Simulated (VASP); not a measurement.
# La3In (mix) (Pm-3m) in VASP: further runs, part 2 of 2

VASP 6.6.1. The steps go on from the part before.

## 3. Relaxation of cell and atoms, PBEsol

File INCAR:

```
  PREC = Accurate
  ENCUT = 600
  EDIFF = 1E-7
  ISMEAR = 0
  SIGMA = 0.1
  LREAL = F
  LASPH = T
  NELM = 100
  ALGO = Normal
  ISIF = 3
  LWAVE = F
  LCHARG = F
  GGA = PS
  IBRION = 2
  NSW = 100
  EDIFFG = -0.002
```

File KPOINTS:

```
Automatic mesh
0
Gamma
  8 8 8
```

File POSCAR:

```
La3In
1.0
    4.9671376393      0.0000000000      0.0000000000
    0.0000000000      4.9671376393      0.0000000000
    0.0000000000      0.0000000000      4.9671376393
La In
3 1
Direct
    0.0000000000      0.5000000000      0.5000000000
    0.5000000000      0.0000000000      0.5000000000
    0.5000000000      0.5000000000      0.0000000000
    0.0000000000      0.0000000000      0.0000000000
```

Potentials or basis: VASP PAW PBE potentials, release 64 (La, In_d).

Run with:

```sh
$ cat potpaw_PBE.64/La/POTCAR potpaw_PBE.64/In_d/POTCAR > POTCAR
$ mpirun -np 1 vasp_std > vasp.out
```

Wall time 2.8 min (1 thread of Intel Xeon 6975P-C (Granite Rapids), shared host); peak memory 0.34 GiB.

The run converged. Its results:

```yaml
Free_energy: -20.3350 eV
Relaxed_volume: 30.65 Å³/atom
Relaxed_cell: a = 4.968 Å, b = 4.968 Å, c = 4.968 Å, α = 90.00°, β = 90.00°, γ = 90.00°
Space_group_after_relaxing_to_0.05_Å: Pm-3m (No. 221)
Energy_gained_by_relaxing: 0.0 meV/atom
Ionic_steps: 2
Pressure_after_relaxing: 0.0 GPa
Band_gap_on_the_k_mesh: zero (band 23 reaches 9.04 eV, above the bottom of band 24 at 7.72 eV)
```

Final structure:
```cif
data_structure
_symmetry_space_group_name_H-M 'P 1'
_symmetry_Int_Tables_number 1
_cell_length_a 4.9681
_cell_length_b 4.9681
_cell_length_c 4.9681
_cell_angle_alpha 90.000
_cell_angle_beta 90.000
_cell_angle_gamma 90.000
_cell_volume 122.62
loop_
_atom_site_label
_atom_site_type_symbol
_atom_site_fract_x
_atom_site_fract_y
_atom_site_fract_z
_atom_site_occupancy
La1 La 0.00000 0.50000 0.50000 1
La2 La 0.50000 0.00000 0.50000 1
La3 La 0.50000 0.50000 0.00000 1
In1 In 0.00000 0.00000 0.00000 1
```

Levels at points of the mesh, in eV from the Fermi level:
```
           k point  band 19  band 20  band 21  band 22  band 23  band 24  band 25  band 26  band 27
(0.00, 0.00, 0.00)    -2.75    -0.99    -0.99    -0.97    -0.97    -0.97     0.88     0.88     0.88
(0.50, 0.00, 0.00)    -2.62    -1.23    -0.78    -0.78    -0.66     0.63     1.08     1.22     1.32
(0.50, 0.50, 0.00)    -1.56    -1.34    -1.34    -0.08    -0.08     0.34     0.74     1.14     1.14
(0.50, 0.50, 0.50)    -1.13    -1.13    -1.13     0.36     0.36     0.36     1.37     1.42     1.42
```

Caveat: the PAW data sets were made with another functional, which shifts forces and pressure a little; spin-orbit coupling is left out, which moves the levels of the heavy elements.

## 4. Single point, PBEsol

File INCAR:

```
SYSTEM = La3In
ALGO = Normal
EDIFF = 1E-7
ENCUT = 520
GGA = PS
ISIF = 2
ISMEAR = 0
LASPH = .True.
LCHARG = .False.
LREAL = .False.
LWAVE = .False.
NBANDS = 31
NELM = 100
PREC = Accurate
SIGMA = 0.1
```

File KPOINTS:

```
k-points
0
Gamma
  8 8 8
  0 0 0
```

POSCAR is that of step 3.

Run with:

```sh
$ cat potpaw_PBE.64/La/POTCAR potpaw_PBE.64/In_d/POTCAR > POTCAR
$ mpirun -np 1 vasp_std > vasp.out
```

Run time: 2.1 min. Hardware: 1 thread of Intel Xeon 6975P-C (Granite Rapids), shared host; peak memory 0.32 GiB.

It converged, with:

| Quantity | Value |
| --- | --- |
| Free energy | -20.3346 eV |
| Pressure | 0.0 GPa |
| Band gap on the k mesh | zero (band 23 reaches 9.05 eV, above the bottom of band 24 at 7.72 eV) |

Levels at points of the mesh, in eV from the Fermi level:
| k point | band 20 | band 21 | band 22 | band 23 | band 24 | band 25 | band 26 | band 27 |
| --- | --- | --- | --- | --- | --- | --- | --- | --- |
| (0.00, 0.00, 0.00) | -0.99 | -0.99 | -0.97 | -0.97 | -0.97 | 0.88 | 0.88 | 0.88 |
| (0.50, 0.00, 0.00) | -1.23 | -0.78 | -0.78 | -0.66 | 0.63 | 1.08 | 1.22 | 1.32 |
| (0.50, 0.50, 0.00) | -1.34 | -1.34 | -0.08 | -0.08 | 0.34 | 0.74 | 1.14 | 1.14 |
| (0.50, 0.50, 0.50) | -1.13 | -1.13 | 0.36 | 0.36 | 0.36 | 1.37 | 1.42 | 1.42 |

Caveat: the PAW data sets were made with another functional, which shifts forces and pressure a little; spin-orbit coupling is left out, which moves the levels of the heavy elements.

## 5. Relaxation of cell and atoms, PBEsol

This run uses another cell than the first one, of 33.36 Å³/atom, 1.089 times its volume.

File INCAR:

```
SYSTEM = La3In
PREC = Accurate
ENCUT = 600
EDIFF = 1E-7
ISMEAR = 0
SIGMA = 0.1
LREAL = .False.
LASPH = .True.
NELM = 100
ALGO = Normal
ISIF = 3
LWAVE = .False.
LCHARG = .False.
GGA = PS
IBRION = 2
NSW = 100
EDIFFG = -0.002
```

File KPOINTS:

```
regular mesh
0
Gamma
  8 8 8
  0 0 0
```

File POSCAR:

```
La3In
1.0
    5.1100000000      0.0000000000      0.0000000000
    0.0000000000      5.1100000000      0.0000000000
    0.0000000000      0.0000000000      5.1100000000
La In
3 1
Direct
    0.0000000000      0.5000000000      0.5000000000
    0.5000000000      0.0000000000      0.5000000000
    0.5000000000      0.5000000000      0.0000000000
    0.0000000000      0.0000000000      0.0000000000
```

Potentials or basis: VASP PAW PBE potentials, release 64 (La, In_d).

Run with:

```sh
$ cat potpaw_PBE.64/La/POTCAR potpaw_PBE.64/In_d/POTCAR > POTCAR
$ mpirun -np 1 vasp_std > vasp.out
```

OUTCAR:

```text
SYSTEM = La3In
   PREC = Accurate
   ENCUT = 600
   EDIFF = 1E-7
   ISMEAR = 0
   LREAL = .False.
   LASPH = .True.
   NELM = 100
   ISIF = 3
   GGA = PS
   IBRION = 2
   NSW = 100
   EDIFFG = -0.002

 ion  position               nearest neighbor table
   1  0.000  0.500  0.500-   2 3.61   3 3.61   4 3.61   3 3.61   4 3.61   2 3.61   4 3.61   4 3.61
                             2 3.61   3 3.61   3 3.61   2 3.61
   2  0.500  0.000  0.500-   1 3.61   3 3.61   4 3.61   3 3.61   4 3.61   1 3.61   3 3.61   3 3.61
                             1 3.61   4 3.61   4 3.61   1 3.61
   3  0.500  0.500  0.000-   1 3.61   2 3.61   4 3.61   1 3.61   2 3.61   2 3.61   4 3.61   2 3.61
                             1 3.61   4 3.61   1 3.61   4 3.61
   4  0.000  0.000  0.000-   1 3.61   2 3.61   3 3.61   1 3.61   2 3.61   1 3.61   3 3.61   1 3.61
                             2 3.61   3 3.61   2 3.61   3 3.61

  LATTYP: Found a simple cubic cell.
 ALAT       =     5.1100000000

  Lattice vectors:

 A1 = (   5.1100000000,   0.0000000000,   0.0000000000)
 A2 = (   0.0000000000,   5.1100000000,   0.0000000000)
[... 192 lines left out ...]
  band No.  band energies     occupation
      1     -25.0454      2.00000
      2     -24.7523      2.00000
      3     -24.7523      2.00000
      4      -9.2387      2.00000
      5      -9.2387      2.00000
      6      -9.2387      2.00000
[... 786 lines left out ...]
--------------------------------------- Ionic step        3  -------------------------------------------

 number of electron      46.0000001 magnetization

 Free energy of the ion-electron system (eV)
  ---------------------------------------------------
  ext. energy  EPLUGINS =         0.00000000
  ---------------------------------------------------
  free energy    TOTEN  =       -20.33537400 eV

  energy without entropy =      -20.30346726  energy(sigma->0) =      -20.31942063

 E-fermi :   8.6858     XC(G=0): -10.3132

 val. band max:        8.6609819009   @ k =   0.5000   0.5000   0.1250
 cond. band min:       8.6902495916   @ k =   0.5000   0.3750   0.2500
 fundamental gap:      0.0292676907
 Fermi energy:         8.6857919457

 k-point     1 :       0.0000    0.0000    0.0000
  band No.  band energies     occupation
      1     -24.0670      2.00000
      2     -23.6630      2.00000
      3     -23.6630      2.00000
      4      -8.4041      2.00000
      5      -8.4041      2.00000
      6      -8.4041      2.00000
[... 742 lines left out ...]
  FREE ENERGIE OF THE ION-ELECTRON SYSTEM (eV)
  ---------------------------------------------------
  free  energy   TOTEN  =       -20.3353739951 eV

  energy  without entropy=      -20.3034672580  energy(sigma->0) =      -20.31942063

 reached required accuracy - stopping structural energy minimisation
```

It took 6.1 min on 1 thread of Intel Xeon 6975P-C (Granite Rapids), shared host; peak memory 0.4 GiB.

What came out:

| Quantity | Value |
| --- | --- |
| Free energy | -20.3354 eV |
| Relaxed volume | 30.65 Å³/atom |
| Relaxed cell | a = 4.968 Å, b = 4.968 Å, c = 4.968 Å, α = 90.00°, β = 90.00°, γ = 90.00° |
| Space group after relaxing (to 0.05 Å) | Pm-3m (No. 221) |
| Energy gained by relaxing | 28.2 meV/atom |
| Ionic steps | 3 |
| Pressure after relaxing | 0.0 GPa |
| Band gap on the k mesh | zero (band 23 reaches 9.05 eV, above the bottom of band 24 at 7.72 eV) |

Step by step:
| step | energy change (eV) | largest force (eV/Å) | pressure (GPa) | volume (Å³) |
| --- | --- | --- | --- | --- |
| 1 | 0.0000 | 0.0000 | -3.12 | 133.43 |
| 2 | -0.1109 | 0.0000 | 0.49 | 121.29 |
| 3 | -0.1129 | 0.0000 | 0.01 | 122.59 |

Final structure:
```
La In
1.0
     4.96772    0.00000    0.00000
     0.00000    4.96772    0.00000
     0.00000    0.00000    4.96772
La In
3 1
Direct
  0.00000 0.50000 0.50000
  0.50000 0.00000 0.50000
  0.50000 0.50000 0.00000
  0.00000 0.00000 0.00000
```

Caveat: the PAW data sets were made with another functional, which shifts forces and pressure a little; spin-orbit coupling is left out, which moves the levels of the heavy elements.

## 6. The runs side by side

| task | cell | cutoff (eV) | gap on the mesh (eV) | pressure (GPa) | relaxed volume (Å³/atom) |
| --- | --- | --- | --- | --- | --- |
| single point | a = 4.967 Å, 4 atoms | 520 | none | 0.0 | - |
| relaxation of cell and atoms | relaxed from a = 4.967 Å, 4 atoms | 600 | none | 0.0 | 30.65 |
| relaxation of cell and atoms | relaxed from a = 5.110 Å, 4 atoms | 600 | none | 0.0 | 30.65 |

Alike in all rows: level PBEsol; potentials or basis VASP PAW PBE potentials, release 64 (La, In_d); no spin polarisation; k mesh 8 × 8 × 8; smearing gaussian 0.1 eV.

Caveats: the PAW data sets were made with another functional, which shifts forces and pressure a little; spin-orbit coupling is left out, which moves the levels of the heavy elements.

Absolute energies hang on the potentials; compare differences alone.
